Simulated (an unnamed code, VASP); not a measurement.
# Mg29Al7B72 (Mg0.8Al0.2B2, hexagonal AlB2-type) in two plane-wave programs

Aim: how closely do two programs agree when they are given the same cell, functional and k mesh? The cell is invented: As first built, before any earlier steps moved the atoms or strained the cell (in the runner's words): 3x3x4 conventional cells of the MgB2 type (108 atoms: 72 B, 29 Mg, 7 Al); Mg/Al share their sites, the best of 600 random draws by like-pair counts in two shells; start lattice by linear mixing of the end members' cells; atoms moved at random by 0.02 A. It may not be a known or stable phase. The structure shown is the start of the unnamed-code relaxation below; VASP solves that cell, so the two are compared at the walk's first step.

Method: plane waves, with VASP 6.6.1 beside it; PBE, in the unnamed code.

## (1) Starting point

The cell holds 108 atoms: 72 B, 29 Mg and 7 Al. Cell: a = 9.199 Å, b = 9.199 Å, c = 13.884 Å, α = 90.0°, β = 90.0°, γ = 120.0°. It derives from MgB2 (MgB2 type, space group 191), repeated 3×3×4. As first built, before any earlier steps moved the atoms or strained the cell (in the runner's words): 3x3x4 conventional cells of the MgB2 type (108 atoms: 72 B, 29 Mg, 7 Al); Mg/Al share their sites, the best of 600 random draws by like-pair counts in two shells; start lattice by linear mixing of the end members' cells; atoms moved at random by 0.02 A.

## (2) the unnamed code: relaxation, PBE

The unnamed code runs on its default PAW (the set named soft_2) files.

The two programs are compared at the cell with which this relaxation starts, whose forces are those of its first step.

The input, input.yaml:

```yaml
crystal:
  lattice:
    - [9.19884, 0.0, 0.0]
    - [-4.59942, 7.96643, 0.0]
    - [0.0, 0.0, 13.88363]
  atoms:
    - { symbol: B, position: [0.10795, 0.2218, 0.1272] }
    - { symbol: B, position: [0.21929, 0.10852, 0.12326] }
    - { symbol: B, position: [0.11322, 0.22096, 0.37375] }
    - { symbol: B, position: [0.22187, 0.11114, 0.37415] }
    - { symbol: B, position: [0.11355, 0.2239, 0.62587] }
    - { symbol: B, position: [0.22533, 0.11455, 0.6242] }
    - { symbol: B, position: [0.11174, 0.22219, 0.87641] }
    - { symbol: B, position: [0.22356, 0.10555, 0.8726] }
    - { symbol: B, position: [0.11338, 0.55435, 0.12254] }
    - { symbol: B, position: [0.22274, 0.4436, 0.12789] }
    - { symbol: B, position: [0.10842, 0.55547, 0.37291] }
    - { symbol: B, position: [0.21795, 0.43985, 0.37211] }
    - { symbol: B, position: [0.11076, 0.55437, 0.6251] }
    - { symbol: B, position: [0.22216, 0.4419, 0.62554] }
    - { symbol: B, position: [0.11208, 0.55756, 0.87215] }
    - { symbol: B, position: [0.22349, 0.44418, 0.87622] }
    - { symbol: B, position: [0.10762, 0.8832, 0.129] }
    - { symbol: B, position: [0.21827, 0.77675, 0.12578] }
    - { symbol: B, position: [0.11149, 0.88905, 0.37716] }
    - { symbol: B, position: [0.22017, 0.7745, 0.37471] }
    - { symbol: B, position: [0.11107, 0.89122, 0.62455] }
    - { symbol: B, position: [0.22539, 0.77777, 0.62338] }
    - { symbol: B, position: [0.11517, 0.88923, 0.87313] }
    - { symbol: B, position: [0.22128, 0.77924, 0.87616] }
    - { symbol: B, position: [0.44541, 0.22117, 0.12553] }
    - { symbol: B, position: [0.55525, 0.11181, 0.12383] }
    - { symbol: B, position: [0.44936, 0.22472, 0.37553] }
    - { symbol: B, position: [0.55755, 0.11077, 0.37374] }
    - { symbol: B, position: [0.44421, 0.22267, 0.62501] }
    - { symbol: B, position: [0.55649, 0.10823, 0.62389] }
[... 72 atom lines left out ...]
    - { symbol: Al, position: [0.00231, 0.32994, 0.0018] }
    - { symbol: Al, position: [0.99932, 0.33338, 0.75018] }
    - { symbol: Al, position: [0.33056, 0.99894, 0.49806] }
    - { symbol: Al, position: [0.33518, 0.33618, 0.49688] }
    - { symbol: Al, position: [0.67017, 0.00242, 0.25058] }
    - { symbol: Al, position: [0.66921, 0.33518, 0.49773] }
kpoints:
  mp_grid: { grid: [3, 3, 2] }
hamiltonian:
  xc: pbe
scf:
  occupations: { method: methfessel_paxton, width: 0.15 }
output:
  forces: true
  stress: true
relax:
  f_tol: 0.02
  max_steps: 45
  cell: { stress_tol: 0.1 }
```

Launch:

```bash
$ dft run input.yaml --threads 8 --pin off --max-ram 15360MiB --backend cpu --events-out ev --progress --plain --runs-dir out
```

Numbers of over 12 decimals in the logs are rounded to 6 here.

The program printed:

```text
The last accepted step is kept in <dir> (removed where the run ends without a failure and the disk answers)
Engine: dft, x86_64-unknown-linux-gnu
Pseudopotentials: kind: paw
Pseudopotential: B, paw, valence charge 3, recommended cutoff 420 eV (normal), B.paw
Pseudopotential: Mg, paw, valence charge 10, recommended cutoff 420 eV (normal), Mg.paw
Pseudopotential: Al, paw, valence charge 3, recommended cutoff 420 eV (normal), Al.paw
Functional definition: PBE
  parameter kappa = 0.804
  parameter beta = 0.066725
  exchange = pbe_x(kappa = kappa, mu = beta*pi^2/3)
  correlation = pbe_c(beta = beta)
Crystal: 108 atoms, lattice volume = 1017.419 Å³
Basis set: ecut = 420 eV, 19931 PW (Γ), exchange–correlation on 128×128×192 points (8 copies of the dense FFT grid, shifted against one another)
Bands: 372, of which v1, the nominal top of the filled ones, is band 264 counted from 1 (263 counted from 0)
Symmetry: 1 space group operations
Space group: P1 (ITA 1), of the structure as read, at distance tolerance 1.0e-4 Å
k-points: 10 of 18 (time reversal used)
Non-local potential: B, projectors of the file, l = 0: 2, l = 1: 2, l = 2: 1
Non-local potential: Mg, projectors of the file, l = 0: 3, l = 1: 2, l = 2: 1
Non-local potential: Al, projectors of the file, l = 0: 2, l = 1: 2, l = 2: 1
PAW form: soft (Blöchl's): semilocal exchange-correlation on the pseudo side does not see the compensation charge
PAW one-centre angular grid: B, 110 points (default); XC on 64 Gauss nodes
PAW one-centre angular grid: Mg, 110 points (default); XC on 64 Gauss nodes
PAW one-centre angular grid: Al, 110 points (default); XC on 64 Gauss nodes
Initial density: superposition of atomic densities (neutral atoms: chi_scale 0, normalization atom), corrected by the library's trained network
Initial wavefunctions: pseudopotential atomic-orbital guess
Functional: x = pbe(κ = 0.804, μ = 0.219515), c = pbe(β = 0.066725)
SCF iter   1: F=—  HF=-70791.367215 eV  |F-HF|=—  |Δ(HF+E_count)|=         —  Δρ=2.76e-3  dr2=4.21e-1  ethr=1.77e-3  ⟨swp⟩=5.0  Hψ=14352  notcnv=0  defer=587
preconditioner: auto → Kerker (q_TF=auto, 2.445 Å⁻¹)  [metal: Δε(μ)=0.027 eV  Ē_g=10.239 eV  σ=0.150 eV  W_gap=0.15  n_scr=262 (ndim 8)  ℏωp=20.0 eV  f_vac=0.000  D(μ)=19.81/eV (n_scr^D=110)]
SCF iter   2: F=—  HF=-70791.334440 eV  |F-HF|=—  |Δ(HF+E_count)|=   3.28e-2  S|Δr|=    0.00e0  Δρ=1.59e-3  dr2=1.48e-1  ethr=7.99e-5  ⟨swp⟩=1.0  Hψ=4280  notcnv=0  defer=587
SCF iter   3: F=—  HF=-70791.318446 eV  |F-HF|=—  |Δ(HF+E_count)|=   1.60e-2  S|Δr|=    0.00e0  Δρ=6.45e-4  dr2=1.10e-2  ethr=2.81e-5  ⟨swp⟩=2.0  Hψ=3453  notcnv=0  defer=587
SCF iter   4: F=—  HF=-70791.315722 eV  |F-HF|=—  |Δ(HF+E_count)|=   2.72e-3  S|Δr|=    0.00e0  Δρ=2.31e-4  dr2=2.30e-3  ethr=2.09e-6  ⟨swp⟩=2.0  Hψ=4525  notcnv=0  defer=587
SCF iter   5: F=—  HF=-70791.315336 eV  |F-HF|=—  |Δ(HF+E_count)|=   3.86e-4  S|Δr|=    0.00e0  Δρ=7.05e-5  dr2=1.34e-4  ethr=4.36e-7  ⟨swp⟩=2.1  Hψ=3959  notcnv=0  defer=587
SCF iter   6: F=—  HF=-70791.315310 eV  |F-HF|=—  |Δ(HF+E_count)|=   2.63e-5  S|Δr|=    0.00e0  Δρ=1.61e-5  dr2=9.55e-6  ethr=2.55e-8  ⟨swp⟩=2.0  Hψ=5020  notcnv=0  defer=587
SCF iter   7: F=—  HF=-70791.316119 eV  |F-HF|=—  |Δ(HF+E_count)|=   8.09e-4  S|Δr|=    0.00e0  Δρ=6.89e-6  dr2=7.98e-7  ethr=1.81e-9  ⟨swp⟩=2.0  Hψ=4048  notcnv=0  defer=587
SCF iter   8: F=-70791.316119 eV  HF=-70791.316119 eV  |F-HF|=6.04e-8  |Δ(HF+E_count)|=   2.70e-7  S|Δr|=    0.00e0  Δρ=1.46e-6  dr2=6.79e-8  ethr=1.90e-11  ⟨swp⟩=4.0  Hψ=10518  notcnv=0
SCF 1 converged in 8 iterations: F = -70791.316119 eV  dr2 = 6.79e-8
  greatest PAW one-centre occupation: 1.000 electrons in one spin orbital (limit 2), on the Mg atom at site 83 (counted from 0), in its partial waves of l = 0
relax step   1: F+E_penalty+E_count = -70791.31611862 eV  Δ(F+E_penalty+E_count) = +0.000e0 eV  max|allowed force component| = 9.469e-1 eV/Å  Δτ_max = 0.0000 Å  P = -0.494 GPa  Ω = 1017.419 Å³  (8 SCF iters, dr2 threshold 1.00e-7 eV, accepted)
Crystal: 108 atoms, lattice volume = 1010.426 Å³
Basis set: ecut = 420 eV, 19811 PW (Γ), exchange–correlation on 128×128×192 points (8 copies of the dense FFT grid, shifted against one another)
Initial density: handed on by an earlier stage of this run
Initial wavefunctions: those handed on with the density
iter 1 solved again at ethr=1.91e-4 eV; its pass at ethr=3.10e-3 eV (dr2=1.01e0 eV) is discarded
SCF iter   1: F=—  HF=-70792.527664 eV  |F-HF|=—  |Δ(HF+E_count)|=         —  Δρ=6.57e-3  dr2=1.03e0  ethr=1.91e-4  ⟨swp⟩=5.4  Hψ=16074  notcnv=0  defer=1
preconditioner: auto → Kerker (q_TF=auto, 2.448 Å⁻¹)  [metal: Δε(μ)=0.018 eV  Ē_g=10.289 eV  σ=0.150 eV  W_gap=0.10  n_scr=262 (ndim 8)  ℏωp=20.1 eV  f_vac=0.000  D(μ)=19.86/eV (n_scr^D=110)]
[...]
- { symbol: B, position: [0.220607, 0.110018, 0.128609] }
    - { symbol: B, position: [0.111730, 0.220468, 0.374898] }
    - { symbol: B, position: [0.222758, 0.110601, 0.378293] }
    - { symbol: B, position: [0.112673, 0.223774, 0.623096] }
    - { symbol: B, position: [0.224489, 0.112561, 0.618286] }
    - { symbol: B, position: [0.110429, 0.223877, 0.874443] }
    - { symbol: B, position: [0.222407, 0.111639, 0.874212] }
    - { symbol: B, position: [0.110637, 0.554057, 0.122326] }
    - { symbol: B, position: [0.220703, 0.443044, 0.122828] }
    - { symbol: B, position: [0.111062, 0.554874, 0.376906] }
    - { symbol: B, position: [0.222610, 0.442723, 0.376967] }
    - { symbol: B, position: [0.110750, 0.554286, 0.625684] }
    - { symbol: B, position: [0.222380, 0.443666, 0.624133] }
    - { symbol: B, position: [0.110620, 0.554074, 0.874385] }
    - { symbol: B, position: [0.220489, 0.443912, 0.874065] }
    - { symbol: B, position: [0.110179, 0.888685, 0.128810] }
    - { symbol: B, position: [0.222284, 0.777414, 0.126548] }
    - { symbol: B, position: [0.112127, 0.890049, 0.375843] }
    - { symbol: B, position: [0.223036, 0.778858, 0.376723] }
    - { symbol: B, position: [0.113111, 0.890118, 0.620323] }
    - { symbol: B, position: [0.223205, 0.779202, 0.622282] }
    - { symbol: B, position: [0.111522, 0.889283, 0.874589] }
    - { symbol: B, position: [0.222469, 0.777745, 0.874335] }
    - { symbol: B, position: [0.444187, 0.221138, 0.127830] }
[...]
- { symbol: B, position: [0.778625, 0.890079, 0.130991] }
    - { symbol: B, position: [0.889323, 0.778345, 0.129228] }
    - { symbol: B, position: [0.778303, 0.889342, 0.370399] }
    - { symbol: B, position: [0.889669, 0.778641, 0.373248] }
    - { symbol: B, position: [0.778244, 0.889284, 0.624189] }
    - { symbol: B, position: [0.889506, 0.778142, 0.622318] }
    - { symbol: B, position: [0.778488, 0.889779, 0.875394] }
    - { symbol: B, position: [0.889274, 0.778044, 0.874875] }
    - { symbol: Mg, position: [8.654684627395449e-5, -0.000882656, 0.000226804] }
    - { symbol: Mg, position: [-0.00262812, -0.000960158, 0.499483] }
    - { symbol: Mg, position: [1.000680, 0.999463, 0.748562] }
    - { symbol: Mg, position: [0.00106026, 0.334906, 0.251194] }
    - { symbol: Mg, position: [0.999956, 0.332708, 0.498713] }
    - { symbol: Mg, position: [1.000166, 0.668378, 0.00025286] }
    - { symbol: Mg, position: [1.000111, 0.664031, 0.251196] }
    - { symbol: Mg, position: [1.000373, 0.666440, 0.499178] }
    - { symbol: Mg, position: [0.000407512, 0.668276, 0.748548] }
    - { symbol: Mg, position: [0.333622, 5.005475664281712e-5, 1.000858] }
    - { symbol: Mg, position: [0.333501, 0.999821, 0.251114] }
    - { symbol: Mg, position: [0.333936, 0.000697256, 0.748738] }
    - { symbol: Mg, position: [0.334575, 0.333040, 1.000267] }
    - { symbol: Mg, position: [0.334111, 0.333327, 0.250676] }
    - { symbol: Mg, position: [0.335189, 0.333657, 0.748839] }
    - { symbol: Mg, position: [0.335401, 0.668392, 0.000260494] }
    - { symbol: Mg, position: [0.331127, 0.664020, 0.251181] }
    - { symbol: Mg, position: [0.333289, 0.666439, 0.499174] }
    - { symbol: Mg, position: [0.335078, 0.668279, 0.748532] }
    - { symbol: Mg, position: [0.666210, 0.999094, 1.000206] }
    - { symbol: Mg, position: [0.668878, 0.999041, 0.499456] }
    - { symbol: Mg, position: [0.665938, -0.00055821, 0.748551] }
    - { symbol: Mg, position: [0.665647, 0.333027, 1.000272] }
    - { symbol: Mg, position: [0.666428, 0.333318, 0.250664] }
    - { symbol: Mg, position: [0.665655, 0.333635, 0.748821] }
    - { symbol: Mg, position: [0.667089, 0.666972, 1.000719] }
    - { symbol: Mg, position: [0.664580, 0.661986, 0.251188] }
    - { symbol: Mg, position: [0.668978, 0.670721, 0.498895] }
    - { symbol: Mg, position: [0.666981, 0.666757, 0.748271] }
    - { symbol: Al, position: [1.000264, 0.996796, 0.250488] }
    - { symbol: Al, position: [0.00131444, 0.335465, 0.000409151] }
    - { symbol: Al, position: [1.000709, 0.334241, 0.748343] }
    - { symbol: Al, position: [0.331035, 0.994863, 0.499557] }
    - { symbol: Al, position: [0.333080, 0.336849, 0.499180] }
    - { symbol: Al, position: [0.663761, -0.00317508, 0.250482] }
    - { symbol: Al, position: [0.671044, 0.336903, 0.499188] }
```

It took 6.6 min on 8 threads of Intel Xeon at 2.70GHz, shared host; peak memory 10 GiB.

## (3) VASP: single point, PBE, start cell

The same cell, functional, mesh and smearing now go to VASP, with its own data sets.

Lines of VASP's logs that name or quote its potential files are left out.

The input, INCAR:

```
SYSTEM = Mg29Al7B72
PREC = Accurate
ENCUT = 520
EDIFF = 1E-06
NELM = 120
ISMEAR = 1
SIGMA = 0.15
LREAL = Auto
ALGO = Normal
GGA = PE
NBANDS = 224
LORBIT = 11
LWAVE = .FALSE.
LCHARG = .FALSE.
ISIF = 2
LASPH = .TRUE.
GGA_COMPAT = .FALSE.
KPAR = 8
```

The input, POSCAR:

```
Mg29Al7B72
1.0
    9.1988400000      0.0000000000      0.0000000000
   -4.5994200000      7.9664300000      0.0000000000
    0.0000000000      0.0000000000     13.8836300000
B Mg Al
72 29 7
Direct
    0.1079568526      0.2218057524      0.1272001631
    0.2192906120      0.1085178681      0.1232602713
    0.1132218375      0.2209647232      0.3737495165
    0.2218742659      0.1111413770      0.3741528692
    0.1135490521      0.2239020490      0.6258665781
    0.2253316503      0.1145557044      0.6242027481
    0.1117388279      0.2221948853      0.8764134452
    0.2235601215      0.1055554370      0.8726032025
    0.1133832069      0.5543511962      0.1225399985
    0.2227343765      0.4435989521      0.1278916249
    0.1084193655      0.5554683842      0.3729067974
    0.2179443409      0.4398457025      0.3721072947
    0.1107649931      0.5543763016      0.6251030890
    0.2221588444      0.4419043411      0.6255424554
    0.1120874093      0.5575646808      0.8721494307
    0.2234905383      0.4441763751      0.8762189716
    0.1076261842      0.8832061538      0.1290008449
    0.2182650572      0.7767469243      0.1257812258
    0.1114967287      0.8890557000      0.3771636092
    0.2201745839      0.7744999956      0.3747074792
    0.1110651986      0.8912147599      0.6245484790
    0.2253829695      0.7777636909      0.6233816372
    0.1151720062      0.8892314374      0.8731290016
    0.2212860108      0.7792449064      0.8761613497
    0.4454076087      0.2211655660      0.1255291303
    0.5552489040      0.1118066687      0.1238292867
    0.4493579993      0.2247179728      0.3755285901
    0.5575435404      0.1107647968      0.3737423138
    0.4442148717      0.2226718869      0.6250094536
    0.5564931391      0.1082291566      0.6238930309
[... 72 atom lines left out ...]
    0.0023054299      0.3299344876      0.0018006818
    0.9993136827      0.3333739203      0.7501784476
    0.3305583028      0.9989418096      0.4980613860
    0.3351791445      0.3361857193      0.4968801387
    0.6701761156      0.0024226661      0.2505828807
    0.6692083480      0.3351815054      0.4977300605
```

The input, KPOINTS:

```
Automatic mesh
0
Gamma
3 3 2
0 0 0
```

PAW data sets: B, Mg and Al (PBE family, release 64).

Launch:

```bash
$ mpirun -np 8 vasp_std
```

The program printed:

```text
[banner, memory and clock lines left out]
running    8 mpi-ranks, on    1 nodes
[...]
|                                                                             |
|           W    W    AA    RRRRR   N    N  II  N    N   GGGG   !!!           |
|           W    W   A  A   R    R  NN   N  II  NN   N  G    G  !!!           |
|           W    W  A    A  R    R  N N  N  II  N N  N  G       !!!           |
|           W WW W  AAAAAA  RRRRR   N  N N  II  N  N N  G  GGG   !            |
|           WW  WW  A    A  R   R   N   NN  II  N   NN  G    G                |
|           W    W  A    A  R    R  N    N  II  N    N   GGGG   !!!           |
|                                                                             |
|     For optimal performance we recommend to set                             |
|       NCORE = 2 up to number-of-cores-per-socket                            |
|     NCORE specifies how many cores store one orbital (NPAR=cpu/NCORE).      |
|     This setting can greatly improve the performance of VASP for DFT.       |
|     The default, NCORE=1 might be grossly inefficient on modern             |
|     multi-core architectures or massively parallel machines. Do your        |
|     Unfortunately you need to use the default for GW and RPA                |
|     calculations (for HF NCORE is supported but not extensively tested      |
|     yet).                                                                   |
|                                                                             |

 LDA part: xc-table for (Slater+PW92), standard interpolation
 POSCAR, INCAR and KPOINTS ok, starting setup
[...]
entering main loop
       N       E                     dE             d eps       ncg     rms          rms(c)
DAV:   1     0.659315381334E+03    0.65932E+03   -0.12144E+05  4528   0.115E+03
DAV:   2    -0.549971755398E+03   -0.12093E+04   -0.11301E+04  5472   0.201E+02
DAV:   3    -0.625978388158E+03   -0.76007E+02   -0.74507E+02  5496   0.466E+01
DAV:   4    -0.627214072750E+03   -0.12357E+01   -0.12288E+01  5504   0.594E+00
[...]
DAV:  15    -0.565846574146E+03    0.23757E-05   -0.54303E-05  5376   0.124E-02    0.104E-02
DAV:  16    -0.565846571249E+03    0.28971E-05   -0.82223E-06  5200   0.528E-03    0.754E-03
DAV:  17    -0.565846570295E+03    0.95448E-06   -0.12240E-06  3064   0.198E-03
   1 F= -.56584657E+03 E0= -.56584855E+03  d E =0.593715E-02
```

OUTCAR, selected parts (step 3):

```text
  FREE ENERGIE OF THE ION-ELECTRON SYSTEM (eV)
  ---------------------------------------------------
  free  energy   TOTEN  =      -565.8465702949 eV

  energy  without entropy=     -565.8525074492  energy(sigma->0) =     -565.84854935
```

The run ends at a pressure of -0.70 GPa, with forces up to 1.1 eV/Å.

## (4) Comparison

Known differences besides the potentials themselves: the data sets hold 527 valence electrons in the unnamed code (on its default PAW (the set named soft_2) files) and 295 in VASP; the cutoff is 420 eV in the unnamed code and 520 eV in VASP (PREC = Accurate, projectors in real space). Total energies have different zeros and are not compared.

Forces on 9 of the 108 atoms, those with the largest forces and the largest differences (eV/Å; atoms numbered as in POSCAR):

| atom | unnamed code x, y, z | VASP x, y, z |
| --- | --- | --- |
| B8 | -0.551, 0.766, 0.216 | -0.553, 0.767, 0.216 |
| B12 | 0.535, 0.535, 0.428 | 0.533, 0.541, 0.426 |
| B27 | -0.511, -0.492, 0.271 | -0.513, -0.495, 0.264 |
| B32 | 0.767, 0.764, 0.175 | 0.771, 0.766, 0.176 |
| B36 | -0.188, 0.217, 0.947 | -0.190, 0.221, 0.940 |
| B43 | -0.686, -0.653, 0.133 | -0.688, -0.659, 0.133 |
| B50 | -0.740, -0.718, 0.288 | -0.743, -0.718, 0.284 |
| B55 | 0.067, -0.330, 0.079 | 0.061, -0.337, 0.079 |
| B70 | -0.598, 0.811, 0.483 | -0.597, 0.814, 0.484 |

The forces differ by 2.2 meV/Å r.m.s., which is 0.7 % of the r.m.s. force of 0.318 eV/Å (both taken over all components).

## (5) Results

| Quantity | Value |
| --- | --- |
| r.m.s. force difference (single point, PBE, start cell) | 0.70 % of the r.m.s. force |

What this shows: The r.m.s. force difference is 0.70 % of the r.m.s. force (single point, PBE, start cell), within the 3 % picked in this series as the mark of a large difference. The data sets hold unlike numbers of valence electrons (527 in the unnamed code and 295 in VASP), so part of the differences may come from the potentials. How closely two codes agree says nothing of how well the functional describes the real material.

[Lines on the potential files, build, host, timing and source positions are cut from VASP's logs without a mark.]

[Logs are printed without paths, hosts, clocks, repeated set-up lines and the standing remarks that a program may print on its own settings, such as how far it seeks lower states.]

[Hosts, paths, dates, database ids (printed as entryN), source tags and the programs' standing remarks are cut or masked in the printed files.]

[VASP runs that did not converge can be left out without a line of their own.]
